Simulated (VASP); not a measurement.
# TlSn under changes of volume

One of the cells (29.154 Å³/atom); the others are scaled copies at fixed shape and fractional positions:

```
CELL_PARAMETERS angstrom
3.63867 0.00000 0.00000
0.00000 3.63867 0.00000
0.00000 0.00000 4.40397
ATOMIC_POSITIONS crystal
Tl 0.00000 0.00000 0.00000
Sn 0.50000 0.50000 0.50000
```

* Program: VASP 6.6.1
* Functional: PBE
* Potentials or basis: VASP PAW PBE potentials, release 64 (Tl_d, Sn_d)
* Cutoff: 520 eV
* k mesh: 7 × 7 × 6
* Occupations: fermi-dirac, width 0.05 eV
* Spin: no spin polarisation

```csv
volume (Å³/atom),energy over the lowest point (meV/atom),pressure (GPa)
26.868,31.14,4.2
27.439,18.18,3.0
28.011,9.02,2.0
29.154,0.34,0.4
29.726,0.00,-0.3
30.297,?,?
```

Task: What does the run at 30.297 Å³/atom give?

Result: Energy over the lowest point 1.93 meV/atom; pressure -0.9 GPa.

Worked out: A Birch-Murnaghan fit of order 3 (a polynomial in V^(-2/3)) to the other rows has its minimum at 29.52 Å³/atom with B0 = V·E''(V) = 34 GPa and B' = 6.1 at fixed shape and positions, which overstates the stiffness. It gives 1.88 meV/atom at 30.297 Å³/atom, against the run's 1.93, and -dE/dV = -0.8 GPa, against -0.9.

Energies are extrapolated to zero smearing.

Time and hardware: 6 timed runs behind this (PBE equation of state; inputs of 2 atoms) took 16 to 20 s of wall time each (median 18 s), on one MPI rank of AMD EPYC 9R45 (Zen 5). Launch command: `mpirun -np 1 vasp_std > vasp.out`. The hosts were shared with other jobs, which can slow a run.
